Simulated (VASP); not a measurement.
## From VASP inputs to the unnamed code: LaOF (strained measured structure)

INCAR

```
LWAVE = .FALSE.
LASPH = .TRUE.
ENCUT = 520
SIGMA = 0.02
IBRION = -1
PREC = Accurate
LREAL = .FALSE.
LCHARG = .FALSE.
NSW = 0
EDIFF = 1E-7
ISIF = 2
ISMEAR = -1
GGA = PE
NELM = 120
NBANDS = 33
```

KPOINTS

```
KPOINTS created by Atomic Simulation Environment
0
Gamma
6 6 4
0 0 0
```

KPOINTS_OPT

```
special points
9
Reciprocal
0.0000000000 0.0000000000 0.0000000000 1
0.0000000000 0.5000000000 0.0000000000 1
0.5000000000 0.5000000000 0.0000000000 1
0.0000000000 0.0000000000 0.5000000000 1
0.0000000000 0.5000000000 0.5000000000 1
0.5000000000 0.5000000000 0.5000000000 1
0.3500000000 0.3500000000 0.5000000000 1
0.2708330000 0.2708330000 -0.5000000000 1
0.4479170000 0.4479170000 -0.5000000000 1
```

POSCAR

```
La O  F
 1.0000000000000000
     4.1532871423000000    0.0000000000000000    0.0000000000000000
     0.0000000000000000    4.1532871423000000    0.0000000000000000
     0.0000000000000000    0.0000000000000000    5.9344952324999998
 La  O   F
   2   2   2
Cartesian
  0.0000000000000000  2.0766435711499995  4.2266796030075611
  2.0766435711499995  0.0000000000000000  1.7078156294924391
  0.0000000000000000 -0.0000000000000000  2.9672476162499999
  2.0766435711499995  2.0766435711499995  2.9672476162499999
 -0.0000000000000000  0.0000000000000000 -0.0000000000000000
  2.0766435711499995  2.0766435711499995 -0.0000000000000000
```

VASP ran with the recommended PBE PAW datasets (48 valence electrons in the cell).

**Question.** Write an unnamed-code input for this cell and level of theory.

**Answer.** 

```yaml
crystal:
  lattice:
    - [4.1532871423, 0.0, 0.0]
    - [0.0, 4.1532871423, 0.0]
    - [0.0, 0.0, 5.9344952325]
  atoms:
    - { symbol: La, position: [0.0, 0.5, 0.7122222594] }
    - { symbol: La, position: [0.5, 0.0, 0.2877777406] }
    - { symbol: O, position: [0.0, 0.0, 0.5] }
    - { symbol: O, position: [0.5, 0.5, 0.5] }
    - { symbol: F, position: [0.0, 0.0, 0.0] }
    - { symbol: F, position: [0.5, 0.5, 0.0] }
kpoints:
  mp_grid: { grid: [6, 6, 4] }
  band_path:
    path:
      - [0.0, 0.0, 0.0]
      - [0.0, 0.5, 0.0]
      - [0.5, 0.5, 0.0]
      - [0.0, 0.0, 0.5]
      - [0.0, 0.5, 0.5]
      - [0.5, 0.5, 0.5]
      - [0.35, 0.35, 0.5]
      - [0.270833, 0.270833, -0.5]
      - [0.447917, 0.447917, -0.5]
    npoints: 1
hamiltonian:
  xc: pbe
scf:
  occupations: { method: fermi_dirac, width: 0.02 }
  n_extra_bands: 5
output:
  forces: true
  stress: true
  eigenvalues: true
```

Other inputs would serve too.

```json
{"": "gap between bands v and c", "VASP": "4.52 eV", "unnamed code": "4.49 eV"}
{"": "least direct gap", "VASP": "4.61 eV", "unnamed code": "4.58 eV"}
{"": "pressure", "VASP": "-4.2 GPa", "unnamed code": "-3.9 GPa"}
{"": "largest force", "VASP": "0.08 eV/Å", "unnamed code": "0.07 eV/Å"}
```

Each program uses its own PAW datasets. VASP's cell holds 48 valence electrons and the unnamed code's 48. The unnamed code's stress includes a Pulay correction; VASP's doesn't.

The PBE single point behind this (6 atoms in its input) needed 2.1 min of wall time on one MPI rank of Intel Xeon Platinum 8488C. Command: `mpirun -np 1 vasp_std`. The host was shared with other jobs.
